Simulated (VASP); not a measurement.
Input of a VASP 6.6.1 run:

INCAR

```
SYSTEM = TbAu
PREC = Accurate
ENCUT = 520
EDIFF = 1E-7
ISMEAR = -1
SIGMA = 0.05
LREAL = .FALSE.
LASPH = .TRUE.
NELM = 120
ALGO = Normal
ISIF = 2
LWAVE = .FALSE.
LCHARG = .FALSE.
ISPIN = 2
MAGMOM = 0 6
LORBIT = 11
LMAXMIX = 6
GGA = PE
NBANDS = 26
```

The input KPOINTS:

```
Automatic mesh
0
G
  8 8 8
  0 0 0
```

The input POSCAR:

```
TbAu
1.0
    3.5760000000      0.0000000000      0.0000000000
    0.0000000000      3.5760000000      0.0000000000
    0.0000000000      0.0000000000      3.5760000000
Au Tb
1 1
Direct
    0.0000000000      0.0000000000      0.0000000000
    0.5000000000      0.5000000000      0.5000000000
```

Potentials or basis: VASP PAW PBE potentials, release 64 (Au, Tb).

The run is started by

```console
$ cat potpaw_PBE.64/Au/POTCAR potpaw_PBE.64/Tb/POTCAR > POTCAR
$ mpirun -np 1 vasp_std > vasp.out
```

**Question.** Estimate the site moments.

**Answer.** Au -0.01; Tb +5.65 μB.

**Question.** What does it give for the net moment?

**Answer.** 5.81 μB per cell.

**Question.** Predict the band gap on the k mesh.

**Answer.** None (metal or under the smearing width).

Caveat: the magnetic or orbital state may not be the lowest; without U or exact exchange the f levels are misplaced, which can shift volumes. The state reached can hang on the start; a lower one may exist.

The PBE single point behind this (2 atoms in its input) took 96 s of wall time on one MPI rank of Intel Xeon 6975P-C (Granite Rapids). The host was shared with other jobs.
